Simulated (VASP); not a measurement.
# LiMnPO4 (P2) in VASP: electric field gradients with LDA+U

Aim: the electric field gradients of LiMnPO4 with LDA+U.

Program: VASP 6.6.1. These are calculated values, not measurements. Logs are shortened: lines on timing, memory, paths and dates and some standing lists are left out, and cuts for length are marked.

## (1) The cell of the first run

The typed cell holds 28 atoms: a = 7.829 Å, b = 6.022 Å, c = 8.687 Å, α = 90.00°, β = 116.78°, γ = 90.00°.

## (2) Electric field gradients, LDA+U, collinear spin, ferromagnetic start

Input file INCAR:

```
SYSTEM = LiMnPO4
PREC = Accurate ; ENCUT = 520
EDIFF = 1E-8 ; ISMEAR = -1
SIGMA = 0.02 ; LREAL = Auto
LASPH = .TRUE. ; NELM = 150
ALGO = Normal ; ISIF = 2
LWAVE = .FALSE. ; LCHARG = .FALSE.
ISPIN = 2 ; MAGMOM = 4 4 4 4 0 0 0 0 0 0 0 0 0 0 0 0 0 0 0 0 0 0 0 0 0 0 0 0
LORBIT = 11 ; LMAXMIX = 4
LDAU = .TRUE. ; LDAUTYPE = 2
LDAUL = 2 -1 -1 -1 ; LDAUU = 3 0 0 0
LDAUJ = 0 0 0 0 ; LDAUPRINT = 1
LEFG = .TRUE. ; NBANDS = 114
KPAR = 4
```

Input file KPOINTS:

```
regular mesh
0
G
  3 4 3
  0 0 0
```

Input file POSCAR:

```
LiMnPO4
1.0
    7.8285120121      0.0000000000      0.0000000000
    0.0000000000      6.0219280013      0.0000000000
   -3.9135517741      0.0000000000      7.7555069740
Mn P O Li
4 4 16 4
Direct
    0.8993693781      0.4835588823      0.1938223107
    0.1006306219      0.4835588823      0.8061776893
    0.7055454097      0.9835593986      0.8061936186
    0.2944545903      0.9835593986      0.1938063814
    0.9218821661      0.9833250354      0.2553104098
    0.3334229186      0.4833269898      0.2552969630
    0.6665770814      0.4833269898      0.7447030370
    0.0781178339      0.9833250354      0.7446895902
    0.7981312373      0.4834785602      0.6510989408
    0.8529750433      0.9834785072      0.6511033177
    0.1470249567      0.9834785072      0.3488966823
    0.2018687627      0.4834785602      0.3489010592
    0.8518291523      0.7701057483      0.3090318489
    0.4571877531      0.2701079031      0.3090140052
    0.5428122469      0.2701079031      0.6909859948
    0.1481708477      0.7701057483      0.6909681511
    0.8517031258      0.1967161963      0.3086870374
    0.4569703531      0.6967168271      0.3086702803
    0.5430296469      0.6967168271      0.6913297197
    0.1482968742      0.1967161963      0.6913129626
    0.8551224463      0.9828442867      0.0614643299
    0.7936502037      0.4828514120      0.9385447987
    0.2063497963      0.4828514120      0.0614552013
    0.1448775537      0.9828442867      0.9385356701
    0.7361178865      0.2334883936      0.4721432948
    0.7359917470      0.7334658594      0.4721455276
    0.2640082530      0.7334658594      0.5278544724
    0.2638821135      0.2334883936      0.5278567052
```

Potentials or basis: VASP PAW LDA potentials, release 64 (Mn_pv, P, O, Li_sv).

The run is started by

```console
> cat potpaw_LDA.64/Mn_pv/POTCAR potpaw_LDA.64/P/POTCAR potpaw_LDA.64/O/POTCAR potpaw_LDA.64/Li_sv/POTCAR > POTCAR
> mpirun -np 4 vasp_std > vasp.out
```

OUTCAR:

```text
SYSTEM = LiMnPO4
   PREC = Accurate
   ENCUT = 520
   EDIFF = 1E-8
   ISMEAR = -1
   LREAL = Auto
   LASPH = .TRUE.
   NELM = 150
   ISIF = 2
   ISPIN = 2
   LORBIT = 11

 ion  position               nearest neighbor table
   1  0.899  0.484  0.194-  22 1.99  13 2.11  17 2.11  12 2.13   5 3.05   5 3.05
   2  0.101  0.484  0.806-  23 1.99  16 2.11  20 2.11   9 2.13   8 3.05   8 3.05
   3  0.706  0.984  0.806-  21 1.99  15 2.11  19 2.11  10 2.13   7 3.05   7 3.05
   4  0.294  0.984  0.194-  24 1.99  14 2.11  18 2.11  11 2.13   6 3.05   6 3.05
   5  0.922  0.983  0.255-  21 1.52  17 1.55  13 1.55  11 1.57   1 3.05   1 3.05
   6  0.333  0.483  0.255-  23 1.52  18 1.55  14 1.55  12 1.57   4 3.05   4 3.05
   7  0.667  0.483  0.745-  22 1.52  19 1.55  15 1.55   9 1.57   3 3.05   3 3.05
   8  0.078  0.983  0.745-  24 1.52  20 1.55  16 1.55  10 1.57   2 3.05   2 3.05
   9  0.798  0.483  0.651-   7 1.57  26 2.06  25 2.06   2 2.13
  10  0.853  0.983  0.651-   8 1.57  25 2.06  26 2.06   3 2.13
  11  0.147  0.983  0.349-   5 1.57  28 2.06  27 2.06   4 2.13
  12  0.202  0.483  0.349-   6 1.57  27 2.06  28 2.06   1 2.13
  13  0.852  0.770  0.309-   5 1.55  26 2.01   1 2.11
  14  0.457  0.270  0.309-   6 1.55  25 2.01   4 2.11
  15  0.543  0.270  0.691-   7 1.55  28 2.01   3 2.11
  16  0.148  0.770  0.691-   8 1.55  27 2.01   2 2.11
  17  0.852  0.197  0.309-   5 1.55  25 2.01   1 2.11
  18  0.457  0.697  0.309-   6 1.55  26 2.01   4 2.11
  19  0.543  0.697  0.691-   7 1.55  27 2.01   3 2.11
  20  0.148  0.197  0.691-   8 1.55  28 2.01   2 2.11
  21  0.855  0.983  0.061-   5 1.52   3 1.99
  22  0.794  0.483  0.939-   7 1.52   1 1.99
  23  0.206  0.483  0.061-   6 1.52   2 1.99
  24  0.145  0.983  0.939-   8 1.52   4 1.99
  25  0.736  0.233  0.472-  14 2.01  17 2.01   9 2.06  10 2.06
  26  0.736  0.733  0.472-  13 2.01  18 2.01   9 2.06  10 2.06
  27  0.264  0.733  0.528-  16 2.01  19 2.01  12 2.06  11 2.06
  28  0.264  0.233  0.528-  15 2.01  20 2.01  12 2.06  11 2.06

  LATTYP: Found a simple monoclinic cell.
 ALAT       =     7.8285120121
 B/A-ratio  =     0.7692302180
 C/A-ratio  =     1.1096602870
 COS(beta)  =    -0.4505072845

  Lattice vectors:

 A1 = (   7.8285120121,   0.0000000000,   0.0000000000)
 A2 = (   0.0000000000,   6.0219280013,   0.0000000000)
 A3 = (  -3.9135517741,   0.0000000000,   7.7555069740)

Analysis of symmetry for initial positions (statically):
=====================================================================
 Subroutine PRICEL returns:
 Original cell was already a primitive cell.

 Routine SETGRP: Setting up the symmetry group for a
 simple monoclinic supercell.

 Subroutine GETGRP returns: Found  2 space group operations
 (whereof  2 operations were pure point group operations)
 out of a pool of  4 trial point group operations.

The static configuration has the point symmetry C_2 .

Analysis of symmetry for dynamics (positions and initial velocities):
=====================================================================
 Subroutine PRICEL returns:
 Original cell was already a primitive cell.

 Routine SETGRP: Setting up the symmetry group for a
 simple monoclinic supercell.

 Subroutine GETGRP returns: Found  2 space group operations
 (whereof  2 operations were pure point group operations)
 out of a pool of  4 trial point group operations.

The dynamic configuration has the point symmetry C_2 .

Analysis of structural, dynamic, and magnetic symmetry:
=====================================================================
 Subroutine PRICEL returns:
 Original cell was already a primitive cell.

 Routine SETGRP: Setting up the symmetry group for a
 simple monoclinic supercell.

 Subroutine GETGRP returns: Found  2 space group operations
 (whereof  2 operations were pure point group operations)
 out of a pool of  4 trial point group operations.

The overall configuration has the point symmetry C_2 .

 Subroutine INISYM returns: Found  2 space group operations
 (whereof  2 operations are pure point group operations),
 and found     1 'primitive' translations

----------------------------------------------------------------------------------------

                                     Primitive cell

  volume of cell :     365.6158

  direct lattice vectors                    reciprocal lattice vectors
     7.828512012  0.000000000  0.000000000     0.127738196  0.000000000  0.064458719
     0.000000000  6.021928001  0.000000000     0.000000000  0.166059774  0.000000000
[... 299 lines left out ...]
  o =  0.9545  v = -0.0007 -0.0033 -0.2694  0.7731 -0.5743  0.0000  0.0000  0.0000  0.0000  0.0000      0.0000  0.0000  0.0000  0.0000  0.0000  0.0000  0.0000  0.0000  0.0000  0.0000

 number of electron     179.9999959 magnetization      19.9999858

 Free energy of the ion-electron system (eV)
  ---------------------------------------------------
  ext. energy  EPLUGINS =         0.00000000
  ---------------------------------------------------
  free energy    TOTEN  =      -216.63426956 eV

  energy without entropy =     -216.63426956  energy(sigma->0) =     -216.63426956

 E-fermi :   2.1118     XC(G=0):  -9.6461

 val. band max:        1.6215936470   @ k =   0.3333   0.0000   0.3333
 cond. band min:       4.7335231012   @ k =   0.0000   0.0000   0.0000
 fundamental gap:      3.1119294542
 Fermi energy:         2.1117635611

 spin component 1

 k-point     1 :       0.0000    0.0000    0.0000
  band No.  band energies     occupation
      1     -46.7613      1.00000
      2     -46.7611      1.00000
      3     -46.7611      1.00000
      4     -46.7609      1.00000
      5     -46.6990      1.00000
      6     -46.6989      1.00000
[... 1564 lines left out ...]
    101       6.6399      0.00000
    102       6.6805      0.00000
 Fermi energy:         2.1117635611

 spin component 2

 k-point     1 :       0.0000    0.0000    0.0000
  band No.  band energies     occupation
      1     -42.2578      1.00000
      2     -42.2575      1.00000
      3     -42.2574      1.00000
      4     -42.2572      1.00000
      5     -42.1986      1.00000
      6     -42.1984      1.00000
[... 1564 lines left out ...]
    101       7.3071      0.00000
    102       7.3793      0.00000
 [bands above 102 left out]

------------------------ aborting loop because EDIFF is reached ----------------------------------------

  FORCE on cell =-STRESS in cart. coord.  units (eV):
  Direction    XX          YY          ZZ          XY          YZ          ZX
  --------------------------------------------------------------------------------------
  -------------------------------------------------------------------------------------
  Total      -12.4840733    -13.5578567    -16.8856140      0.0000000      0.0000000      0.0002139
  in kB      -54.7068763    -59.4123387    -73.9950156      0.0000000      0.0000000      0.0009373
  external PRESSURE =     -62.7047435 kB  Pullay stress =       0.0000000 kB

 VOLUME and BASIS-vectors are now :
 -----------------------------------------------------------------------------
  energy-cutoff  :      520.00
  volume of cell :      365.62
      direct lattice vectors                 reciprocal lattice vectors
     7.828512012  0.000000000  0.000000000     0.127738196  0.000000000  0.064458719
     0.000000000  6.021928001  0.000000000     0.000000000  0.166059774  0.000000000
    -3.913551774  0.000000000  7.755506974     0.000000000  0.000000000  0.128940636

 POSITION                                       TOTAL-FORCE (eV/Angst)
 -----------------------------------------------------------------------------------
      6.28219      2.91196      1.50319         0.076974     -0.001029      0.062572
     -2.36723      2.91196      6.25232        -0.076974     -0.001029     -0.062572
      2.36829      5.92292      6.25244         0.077407     -0.001102     -0.062126
      1.54667      5.92292      1.50307        -0.077407     -0.001102      0.062126
      6.21780      5.92151      1.98006         0.029579      0.001274     -0.082751
      1.61109      2.91056      1.97996        -0.027468      0.000308     -0.083562
[... 20 lines left out ...]
      0.00101      4.41688      4.09378         0.000549      0.000919     -0.012170
      0.00001      1.40605      4.09380         0.000685      0.000024     -0.012538
 -----------------------------------------------------------------------------------
    total drift:                               -0.000003     -0.013832      0.000004

  FREE ENERGIE OF THE ION-ELECTRON SYSTEM (eV)
  ---------------------------------------------------
  free  energy   TOTEN  =      -216.6342695627 eV

  energy  without entropy=     -216.6342695627  energy(sigma->0) =     -216.63426956

 Electric field gradients (V/A^2)
---------------------------------------------------------------------
 ion       V_xx      V_yy      V_zz      V_xy      V_xz      V_yz
---------------------------------------------------------------------
   1      41.317    -0.886   -40.431     0.035    -6.287    -0.232
   2      41.317    -0.886   -40.431    -0.035    -6.287     0.232
   3      41.309    -0.875   -40.434     0.034     6.271     0.234
   4      41.309    -0.875   -40.434    -0.034     6.271    -0.234
   5      12.032    -7.513    -4.519    -0.008     2.237    -0.042
   6      12.032    -7.512    -4.520     0.007    -2.243    -0.041
[... 20 lines left out ...]
  27      -0.093     0.946    -0.854     0.859     0.003    -0.000
  28      -0.093     0.946    -0.853    -0.859     0.003     0.000
---------------------------------------------------------------------

 Electric field gradients after diagonalization (V/A^2)
 (convention: |V_zz| > |V_xx| > |V_yy|)
----------------------------------------------------------------------
 ion       V_xx      V_yy      V_zz     asymmetry (V_yy - V_xx)/ V_zz
----------------------------------------------------------------------
   1     -40.913    -0.884    41.797       0.958
   2     -40.913    -0.884    41.797       0.958
   3     -40.914    -0.874    41.788       0.958
   4     -40.914    -0.874    41.788       0.958
   5      -7.514    -4.815    12.329       0.219
   6      -7.513    -4.818    12.330       0.219
[... 20 lines left out ...]
  27      -0.854    -0.577     1.431       0.193
  28      -0.854    -0.577     1.431       0.193
----------------------------------------------------------------------

           NMR quadrupolar parameters

 Cq : quadrupolar parameter    Cq=e*Q*V_zz/h
 eta: asymmetry parameters     (V_yy - V_xx)/ V_zz
 Q  : nuclear electric quadrupole moment in mb (millibarn)
----------------------------------------------------------------------
 ion       Cq(MHz)       eta       Q (mb)
----------------------------------------------------------------------
   1       0.101       0.958       1.000
   2       0.101       0.958       1.000
   3       0.101       0.958       1.000
   4       0.101       0.958       1.000
   5       0.030       0.219       1.000
   6       0.030       0.219       1.000
[... 20 lines left out ...]
  27       0.003       0.193       1.000
  28       0.003       0.193       1.000
----------------------------------------------------------------------

 total charge

# of ion       s       p       d       tot
------------------------------------------
    1        0.203   6.183   4.933  11.320
    2        0.203   6.183   4.933  11.320
    3        0.204   6.183   4.933  11.320
    4        0.204   6.183   4.933  11.320
    5        0.915   1.521   0.000   2.435
    6        0.915   1.521   0.000   2.436
[... 20 lines left out ...]
   27        2.014   0.061   0.000   2.075
   28        2.014   0.061   0.000   2.075
--------------------------------------------------
tot         37.283  88.324  19.733 145.340

 magnetization (x)

# of ion       s       p       d       tot
------------------------------------------
    1        0.022   0.034   4.493   4.549
    2        0.022   0.034   4.493   4.549
    3        0.022   0.034   4.493   4.549
    4        0.022   0.034   4.493   4.549
    5        0.004   0.009   0.000   0.014
    6        0.004   0.009   0.000   0.014
[... 20 lines left out ...]
   27        0.000   0.001   0.000   0.001
   28        0.000   0.001   0.000   0.001
--------------------------------------------------
tot          0.146   0.624  17.971  18.741
```

It took 8.4 min on 4 MPI ranks of Intel Xeon 6975P-C (Granite Rapids), shared host; peak memory 0.99 GiB.

What came out:

| Item | Value |
| --- | --- |
| Free energy | -216.6343 eV |
| Largest force | 0.099 eV/Å |
| Band gap on the k mesh | 3.11 eV (least direct gap 3.14 eV) |
| Net moment | 20.00 μB per cell |
| Site moments | Mn +4.55; P +0.01; O +0.03; Li +0.00 μB |
| Largest electric field gradient by atom | Mn +41.8; P +12.3; O +83.7, +84.1, +92.3 (each value once); Li +1.4 V/Å² |
| Valence electrons inside the program's atomic spheres | Mn 11.32; P 2.44; O 5.12, 5.14 (each value once); Li 2.08 |

Forces in eV/Å, atoms in the order of the input:
```
Mn   0.077 -0.001  0.063
Mn  -0.077 -0.001 -0.063
Mn   0.077 -0.001 -0.062
Mn  -0.077 -0.001  0.062
P    0.030  0.001 -0.083
P   -0.027  0.000 -0.084
P    0.027  0.000  0.084
P   -0.030  0.001  0.083
O    0.058 -0.006  0.051
O   -0.057 -0.006  0.054
O    0.057 -0.006 -0.054
O   -0.058 -0.006 -0.051
O    0.061 -0.047 -0.023
O   -0.064 -0.047 -0.017
O    0.064 -0.047  0.017
O   -0.061 -0.047  0.023
O    0.064  0.050 -0.015
O   -0.059  0.052 -0.016
O    0.059  0.052  0.016
O   -0.064  0.050  0.015
O   -0.002  0.003 -0.063
O   -0.005  0.001  0.063
O    0.005  0.001 -0.063
O    0.002  0.003  0.063
Li  -0.001  0.000  0.013
Li  -0.001  0.001  0.012
Li   0.001  0.001 -0.012
Li   0.001  0.000 -0.013
```

Levels at points of the mesh, in eV from the valence-band top:
Spin up:
```csv
k point,band 98,band 99,band 100,band 101,band 102,band 103
"(0.00, 0.00, 0.00)",-0.22,-0.05,-0.03,3.11,5.08,5.33
"(0.00, 0.50, 0.00)",-0.49,-0.14,-0.14,4.72,4.72,6.28
```
Spin down:
```
           k point  band 78  band 79  band 80  band 81  band 82  band 83
(0.00, 0.00, 0.00)    -1.05    -1.01    -0.91     3.33     4.00     4.03
(0.00, 0.50, 0.00)    -1.17    -0.99    -0.99     4.07     4.07     4.15
```

Electric field gradients, principal values (V/Å²):
| atom | least | middle | greatest (by size) |
| --- | --- | --- | --- |
| 1 Mn | -0.884 | -40.913 | 41.797 |
| 2 Mn | -0.884 | -40.913 | 41.797 |
| 3 Mn | -0.874 | -40.914 | 41.788 |
| 4 Mn | -0.874 | -40.914 | 41.788 |
| 5 P | -4.815 | -7.514 | 12.329 |
| 6 P | -4.818 | -7.513 | 12.330 |
| 7 P | -4.818 | -7.513 | 12.330 |
| 8 P | -4.815 | -7.514 | 12.329 |
| 9 O | -25.003 | -58.725 | 83.728 |
| 10 O | -25.018 | -58.723 | 83.741 |
| 11 O | -25.018 | -58.723 | 83.741 |
| 12 O | -25.003 | -58.725 | 83.728 |
| 13 O | -17.450 | -66.658 | 84.108 |
| 14 O | -17.449 | -66.654 | 84.103 |
| 15 O | -17.449 | -66.654 | 84.103 |
| 16 O | -17.450 | -66.658 | 84.108 |
| 17 O | -17.505 | -66.620 | 84.125 |
| 18 O | -17.504 | -66.617 | 84.120 |
| 19 O | -17.504 | -66.617 | 84.120 |
| 20 O | -17.505 | -66.620 | 84.125 |
| 21 O | -45.886 | -46.453 | 92.339 |
| 22 O | -45.888 | -46.449 | 92.337 |
| 23 O | -45.888 | -46.449 | 92.337 |
| 24 O | -45.886 | -46.453 | 92.339 |
| 25 Li | -0.577 | -0.854 | 1.431 |
| 26 Li | -0.577 | -0.854 | 1.431 |
| 27 Li | -0.577 | -0.854 | 1.431 |
| 28 Li | -0.577 | -0.854 | 1.431 |

Eigenvalues of the final occupation matrices:
```
    site  spin  trace               eigenvalues
site 1 d     1   4.73  0.94 0.94 0.94 0.95 0.95
site 1 d     2   0.23  0.02 0.02 0.06 0.06 0.07
site 2 d     1   4.73  0.94 0.94 0.94 0.95 0.95
site 2 d     2   0.23  0.02 0.02 0.06 0.06 0.07
site 3 d     1   4.73  0.94 0.94 0.94 0.95 0.95
site 3 d     2   0.23  0.02 0.02 0.06 0.06 0.07
site 4 d     1   4.73  0.94 0.94 0.94 0.95 0.95
site 4 d     2   0.23  0.02 0.02 0.06 0.06 0.07
```

Caveat: the cutoff is under 1.25 times the usual one of these potentials, so pressure, stress and relaxed cells hold a basis-set (Pulay) error; without QUAD_EFG the Cq values of the log hold for a quadrupole moment of 1 mb, not for the nuclei; the run started ferromagnetic, and an antiferromagnetic order may lie lower in energy.
